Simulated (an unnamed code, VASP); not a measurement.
# BeS: VASP beside the unnamed code

Aim: how closely do two programs agree when they are given the same cell, functional and k mesh?

Main program and level: unnamed code; plane waves, with VASP 6.6.1 beside it; band structure at r2SCAN-EpsX.

## (1) The starting structure

It takes space group F-43m (No. 216, cubic). Conventional cell: a = 4.870 Å, b = 4.870 Å, c = 4.870 Å, α = 90.00°, β = 90.00°, γ = 90.00°. Nearest to S lie 4 Be at 2.11 Å. Be has 4 S at 2.11 Å nearest. Farther neighbours and most contacts between anions are not listed.

## (2) the unnamed code: band structure, r2SCAN-EpsX

The unnamed code runs on its default PAW (the set named soft_2) files.

Levels along a path test the potential and the projectors away from the mesh points.

Input file input.yaml:

```yaml
crystal:
  lattice:
    - [0.0, 2.4351516489, 2.4351516489]
    - [2.4351516489, 0.0, 2.4351516489]
    - [2.4351516489, 2.4351516489, 0.0]
  atoms:
    - { symbol: S, position: [0.25, 0.25, 0.25] }
    - { symbol: Be, position: [0.0, 0.0, 0.0] }
hamiltonian:
  xc: { exchange: r2scan, correlation: r2scan, exx: { coeff: 0.187 } }
  pseudopotentials: { kind: paw }
kpoints:
  mp_grid: { grid: [5, 5, 5] }
  band_path:
    path:
      - [0.0, 0.0, 0.0]
      - [0.5, 0.0, 0.5]
      - [0.5, 0.22222, 0.72222]
      - [0.40278, 0.34722, 0.75]
      - [0.125, 0.125, 0.25]
      - [0.27778, 0.27778, 0.27778]
      - [0.55556, 0.38889, 0.55556]
      - [0.58333, 0.25, 0.66667]
      - [0.5, 0.30556, 0.69444]
      - [0.48611, 0.48611, 0.52778]
      - [0.625, 0.25, 0.625]
      - [0.5, 0.0, 0.5]
    npoints: 1
scf:
  occupations: { method: gaussian, width: 0.03 }
  n_extra_bands: 7
output:
  forces: true
  stress: true
  eigenvalues: true
  write_density: true
  write_potential: true
  elf: true
  volumetric_format: npy
```

The run is started by

```bash
> dft run input.yaml --threads 4 --pin off --max-ram 9216MiB --backend cpu --events-out ev --progress --plain --runs-dir out
```

Numbers of over 12 decimals in the logs are rounded to 6 here.

The log of the run:

```text
Warning: output.stress: scf.convergence.dr2_threshold = 1e-7 eV (the SCF's general default) is looser than the 2e-10 eV advised for a printed stress (1e-10 eV for each atom of the cell: 2). What an SCF threshold leaves in a stress goes as its square root, and in the free energy as the threshold itself, and one threshold admits the most on a small cell: [figures from the program's tests cut] Set scf.convergence.dr2_threshold to 2e-10 eV or tighter. The threshold is an SCF's pass mark: one that does not reach it within its budget of iterations ends unconverged, or closes short of it on a stop that the run arms, and scf.convergence.dr2_threshold's page says what that costs each kind of run
Warning: output.stress: scf.exx.energy_threshold = 1e-6 eV is looser than the 2e-8 eV advised for a stress under a hybrid functional (1e-8 eV for each atom of the cell: 2). Every SCF of the exchange loop can meet its threshold on dr2 while the loop round them stops early: no threshold on dr2 bounds what that leaves in the stress. Set scf.exx.energy_threshold to 2e-8 eV or tighter. The threshold is the loop's pass mark: a loop that does not reach it within its budget of cycles ends unconverged, and scf.exx.energy_threshold's page has the law
scf.n_extra_bands = 7 over 4 filled bands (N_el = 8.0): the run solves 11 bands
Engine: dft, aarch64-unknown-linux-gnu
Pseudopotentials: kind: paw
Pseudopotential: S, paw, valence charge 6, recommended cutoff 500 eV (meta_gga), S.paw
Pseudopotential: Be, paw, valence charge 2, recommended cutoff 500 eV (meta_gga), Be.paw
Functional definition: unnamed
  parameter a_1 = 0.187
  exchange = (1 - a_1)*r2scan_x + a_1*exact_x
  correlation = r2scan_c
Crystal: 2 atoms, lattice volume = 28.881 Å³
Basis set: ecut = 500 eV, 725 PW (Γ), exchange–correlation on 108×108×108 points (64 copies of the dense FFT grid, shifted against one another)
Bands: 11, of which v1, the nominal top of the filled ones, is band 4 counted from 1 (3 counted from 0)
Symmetry: 24 space group operations
Space group: F-43m (ITA 216), of the structure as read, at distance tolerance 3.1e-5 Å
k-points: 10 of 125 (time reversal used)
Non-local potential: S, projectors of the file, l = 0: 2, l = 1: 2, l = 2: 2
Non-local potential: Be, projectors of the file, l = 0: 2, l = 1: 2, l = 2: 1
PAW form: soft (Blöchl's): semilocal exchange-correlation on the pseudo side does not see the compensation charge
PAW frozen core: S, regenerated for the run's functional, and the local potential with it (the file was generated under x = pbe(κ = 0.804, μ = 0.219515), c = pbe(β = 0.066725))
PAW frozen core: Be, regenerated for the run's functional, and the local potential with it (the file was generated under x = pbe(κ = 0.804, μ = 0.219515), c = pbe(β = 0.066725))
PAW one-centre angular grid: S, 302 points (default); XC on 160 Gauss nodes
PAW one-centre angular grid: Be, 302 points (default); XC on 255 of its mesh's 2635 points in the sphere
Initial density: superposition of atomic densities (neutral atoms: chi_scale 0, normalization atom), corrected by the library's trained network
Initial wavefunctions: pseudopotential atomic-orbital guess
Functional: x = r2scan, c = r2scan; τ floored in thin density (d = 2e-4 eV/Å³), warm-up for x = 0.813 r2scan + 0.187 exact, c = r2scan; τ floored in thin density (d = 2e-4 eV/Å³)
SCF iter   1: F=—  HF=-1001.509415 eV  |F-HF|=—  |Δ(HF+E_count)|=         —  Δρ=4.78e-3  dr2=4.97e-3  dr2_τ=2.90e-2  ethr=1.77e-3  ⟨swp⟩=7.3  Hψ=565  notcnv=0
preconditioner: auto → none  [insulator: Δε(μ)=3.798 eV  Ē_g=16.532 eV  σ=0.030 eV  W_gap=1.00  n_scr=0 (ndim 8)  ℏωp=19.5 eV  f_vac=0.000  D(μ)=0.00/eV (n_scr^D=0)]
SCF iter   2: F=—  HF=-1001.583191 eV  |F-HF|=—  |Δ(HF+E_count)|=   7.38e-2  Δρ=3.18e-3  dr2=2.43e-3  dr2_τ=2.87e-5  ethr=6.22e-5  ⟨swp⟩=4.4  Hψ=356  notcnv=0  defer=2
SCF iter   3: F=—  HF=-1001.584047 eV  |F-HF|=—  |Δ(HF+E_count)|=   8.56e-4  Δρ=2.29e-3  dr2=2.26e-3  dr2_τ=8.46e-5  ethr=3.04e-5  ⟨swp⟩=3.7  Hψ=299  notcnv=0  defer=1
SCF iter   4: F=-1001.583651 eV  HF=-1001.583732 eV  |F-HF|=8.19e-5  |Δ(HF+E_count)|=   3.15e-4  Δρ=7.32e-4  dr2=2.33e-4  dr2_τ=4.00e-6  ethr=2.82e-5  ⟨swp⟩=2.1  Hψ=211  notcnv=0  defer=1
SCF 1 stopped early in 4 iterations: F = -1001.583651 eV  dr2 = 2.33e-4
  greatest PAW one-centre occupation: 0.868 electrons in one spin orbital (limit 2), on the S atom at site 0 (counted from 0), in its partial waves of l = 0
Initial density: handed on by an earlier stage of this run
Initial wavefunctions: those handed on with the density
Functional: x = 0.813 r2scan + 0.187 exact, c = r2scan; τ floored in thin density (d = 2e-4 eV/Å³)
Frozen-core exchange: fock
SCF iter   1: F=—  HF=-1001.471968 eV  |F-HF|=—  |Δ(HF+E_count)|=         —  Δρ=9.93e-4  dr2=2.54e-4  dr2_τ=6.20e-5  ethr=2.92e-5  ⟨swp⟩=5.2  Hψ=433  notcnv=0
preconditioner: auto → none  [insulator: Δε(μ)=4.993 eV  Ē_g=18.230 eV  σ=0.030 eV  W_gap=1.00  n_scr=0 (ndim 8)  ℏωp=19.5 eV  f_vac=0.000  D(μ)=0.00/eV (n_scr^D=0)]
SCF iter   2: F=—  HF=-1001.471901 eV  |F-HF|=—  |Δ(HF+E_count)|=   6.63e-5  Δρ=6.07e-4  dr2=1.68e-4  dr2_τ=1.81e-6  ethr=2.88e-6  ⟨swp⟩=2.0  Hψ=150  notcnv=0
SCF iter   3: F=—  HF=-1001.471906 eV  |F-HF|=—  |Δ(HF+E_count)|=   4.08e-6  Δρ=2.95e-4  dr2=5.85e-5  dr2_τ=6.77e-7  ethr=1.81e-6  ⟨swp⟩=3.0  Hψ=184  notcnv=0
SCF iter   4: F=—  HF=-1001.472241 eV  |F-HF|=—  |Δ(HF+E_count)|=   3.35e-4  Δρ=2.45e-4  dr2=2.17e-5  dr2_τ=4.18e-7  ethr=3.96e-7  ⟨swp⟩=3.1  Hψ=188  notcnv=0
SCF iter   5: F=—  HF=-1001.472238 eV  |F-HF|=—  |Δ(HF+E_count)|=   3.36e-6  Δρ=1.05e-4  dr2=4.75e-6  dr2_τ=4.14e-8  ethr=2.66e-7  ⟨swp⟩=2.1  Hψ=152  notcnv=0  defer=1
iter 6 solved again at ethr=2.32e-9 eV; its pass at ethr=5.38e-8 eV (dr2=1.86e-7 eV) is discarded
SCF iter   6: F=—  HF=-1001.472237 eV  |F-HF|=—  |Δ(HF+E_count)|=   3.04e-7  Δρ=2.21e-5  dr2=4.92e-7  dr2_τ=1.16e-9  ethr=2.32e-9  ⟨swp⟩=3.5  Hψ=417  notcnv=0  defer=1
SCF iter   7: F=-1001.472240 eV  HF=-1001.472240 eV  |F-HF|=9.44e-9  |Δ(HF+E_count)|=   2.79e-6  Δρ=1.85e-5  dr2=6.15e-8  dr2_τ=1.35e-9  ethr=2.26e-9  ⟨swp⟩=3.3  Hψ=203  notcnv=0  defer=2
SCF 2 converged in 7 iterations: F = -1001.472240 eV  dr2 = 6.15e-8
hybrid outer 1: dexx = +3.308e-4 eV, tail = 3.91e-7 eV
Frozen-core exchange: fock
SCF iter   1: F=—  HF=-1001.472249 eV  |F-HF|=—  |Δ(HF+E_count)|=         —  Δρ=2.15e-5  dr2=8.21e-8  dr2_τ=3.42e-9  ethr=2.44e-8  ⟨swp⟩=5.1  Hψ=319  notcnv=0
preconditioner: auto → none  [insulator: Δε(μ)=5.014 eV  Ē_g=18.237 eV  σ=0.030 eV  W_gap=1.00  n_scr=0 (ndim 8)  ℏωp=19.5 eV  f_vac=0.000  D(μ)=0.00/eV (n_scr^D=0)]
SCF iter   2: F=—  HF=-1001.472249 eV  |F-HF|=—  |Δ(HF+E_count)|=   1.21e-8  Δρ=9.64e-6  dr2=1.28e-8  dr2_τ=5.18e-10  ethr=9.34e-10  ⟨swp⟩=2.0  Hψ=150  notcnv=0
SCF iter   3: F=-1001.472249 eV  HF=-1001.472249 eV  |F-HF|=1.25e-10  |Δ(HF+E_count)|=   1.73e-9  Δρ=1.24e-6  dr2=4.90e-10  dr2_τ=1.63e-11  ethr=1.57e-10  ⟨swp⟩=2.0  Hψ=150  notcnv=0
SCF 3 converged in 3 iterations: F = -1001.472249 eV  dr2 = 4.90e-10
  Residual-converged pass: ⟨swp⟩=3.0  Hψ=179  notcnv=0  max |occ|·‖R‖ = 2.3e-6 eV (tolerance 2.4e-6 eV)  dr2=5.08e-10  dr2_τ=1.93e-11  dr2_onsite=8.57e-12  max |Δocc| = 0.0e0
hybrid outer 2: dexx = +3.128e-9 eV, tail = 1.08e-9 eV, Δε = 1.72e-4 eV (about 1.03e-5 eV left of the loop's levels)
NSCF: frozen V_eff on 12 k-points
hybrid SCF converged: 2 outer / 10 inner (+4 warm-up), last move |dexx| = 3.13e-9 eV, tail = 1.08e-9 eV
Stability not checked: this state was not tested for a lower state beside it, because the functional holds exact exchange (a hybrid, or Hartree-Fock), whose exchange loop this test does not read (fock_operator; see scf.lower_state_search)
Free energy (F): -1001.472249 eV
Frozen-core exchange: fock
Harris-Foulkes:  -1001.472249 eV  (|F-HF|=1.25e-10)
Internal energy: -1001.472249 eV  (E = F + TS)
E sigma→0 (E₀):  -1001.472249 eV
Fermi energy:    6.813178 eV
--- Per-component energies (eV) ---
  E_band       = -10.711292
  E_kinetic    = 127.781675
  E_local      = -116.599346  (includes V_loc(G=0)·N_el)
  E_nonlocal   = 32.231375
  E_hartree    = 36.316787
  E_xc         = -92.478054
  E_vxc        = -96.527986  (∫ρ·V_xc dr)
  E_exx        = -13.137948  (= α·E_x^exact, valence–valence)
  E_paw        = -675.856180  (= ΣΔE_a)
  E_vpaw       = -7.699760  (= ΣTr[D̂ρ^β])
  E_aug_tail   = 0.000001  (compensation charges beyond the density's cutoff)
  E_vtau       = 3.744950  (kinetic-family band-sum trace: ∫τ·v_τ [+ j·A + Jᵃ·Aᵃ] dr)
  E_ewald      = -299.566332
  E_core_change = -0.164228  (= ΣΔE_core)
  E_smearing   = -0.000000  (= −TS)
  E_closure    = -0.000000  (closes the sum)
  Σ components = -1001.472249   (vs F -1001.472249, Δ=-1.14e-13)
--- Forces (eV/Å), atoms counted from 1 ---
  atom   1  S      0.00000000    -0.00000000     0.00000000
  atom   2  Be     0.00000000     0.00000000    -0.00000000
  max |Σ_I F_I| component: 3.02e-16 eV/Å
--- Stress (GPa, compression-positive) ---
       -0.633014      -0.000000      -0.000000
        0.000000      -0.633014       0.000000
       -0.000000       0.000000      -0.633014
  P = ⅓ Tr σ = -0.6330 GPa (-6.330 kbar)
--- Band table (eV; the first three rows and the last of 10) ---
  k-point 0: bands = [-10.8134, 4.3063, 4.3063, 4.3063, 11.8334, 11.8334, 11.8334, 12.0410, ... 3 higher]
  k-point 1: bands = [-10.3329, 1.6668, 3.8495, 3.8495, 11.6999, 12.6019, 12.6019, 14.7481, ... 3 higher]
  k-point 2: bands = [-9.2959, -1.4760, 3.2802, 3.2802, 11.5744, 12.7898, 12.7898, 17.3623, ... 3 higher]
  k-point 9: bands = [-8.6142, -0.6718, 0.4963, 1.5412, 12.0698, 13.3715, 14.4255, 17.7610, ... 3 higher]
```

Run time: 14 s. Hardware: 4 threads of Arm Neoverse V1, shared host; peak memory 0.64 GiB; 51 s of CPU time.

Reading the cycles: dr2 is the Hartree energy of the density residual (eV), the measure of convergence; HF is the Harris–Foulkes estimate of the energy, which meets the free energy F at convergence.

(Part 1 of 2 ends here.)

[Lines on the potential files, build, host, timing and source positions are cut from VASP's logs without a mark.]

[Logs are printed without paths, hosts, clocks, repeated set-up lines and the standing remarks that a program may print on its own settings, such as how far it seeks lower states.]

[Hosts, paths, dates, database ids (printed as entryN), source tags and the programs' standing remarks are cut or masked in the printed files.]
